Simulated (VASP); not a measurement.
**TiPd under changes of volume**

One of the cells (16.400 Å³/atom); the others are scaled copies at fixed shape and fractional positions:

```
Pd Ti
1.0
     3.20106    0.00000    0.00000
     0.00000    3.20106    0.00000
     0.00000    0.00000    3.20106
Pd Ti
1 1
Direct
  0.00000 0.00000 0.00000
  0.50000 0.50000 0.50000
```

| Item | Value |
| --- | --- |
| Program | VASP 6.6.1 |
| Functional | PBE |
| Potentials or basis | VASP PAW PBE potentials, release 64 (Pd, Ti_sv) |
| Cutoff | 520 eV |
| k mesh | 8 × 8 × 8 |
| Occupations | fermi-dirac, width 0.05 eV |
| Spin | no spin polarisation |

```tsv
volume (Å³/atom)	energy over the lowest point (meV/atom)	pressure (GPa)
15.114	25.03	10.1
15.436	8.76	6.1
15.757	0.00	2.6
16.400	1.90	-3.4
16.722	?	?
17.043	25.36	-8.2
```

Task: What does the run at 16.722 Å³/atom give?

Result: Energy over the lowest point 11.24 meV/atom; pressure -5.9 GPa.

Worked out: A Birch-Murnaghan fit of order 3 (a polynomial in V^(-2/3)) to the other rows has its minimum at 16.02 Å³/atom with B0 = V·E''(V) = 152 GPa and B' = 4.5. It gives 11.24 meV/atom at 16.722 Å³/atom, against the run's 11.24, and -dE/dV = -5.9 GPa, against -5.9.

Energies are extrapolated to zero smearing.

Run times: 6 timed runs behind this (PBE equation of state; inputs of 2 atoms) needed 11 to 17 s of wall time each (median 12 s), on one MPI rank of Intel Xeon Platinum 8488C (Sapphire Rapids). Launch command: `mpirun -np 1 vasp_std > vasp.out`. The hosts were shared with other jobs, which can slow a run.
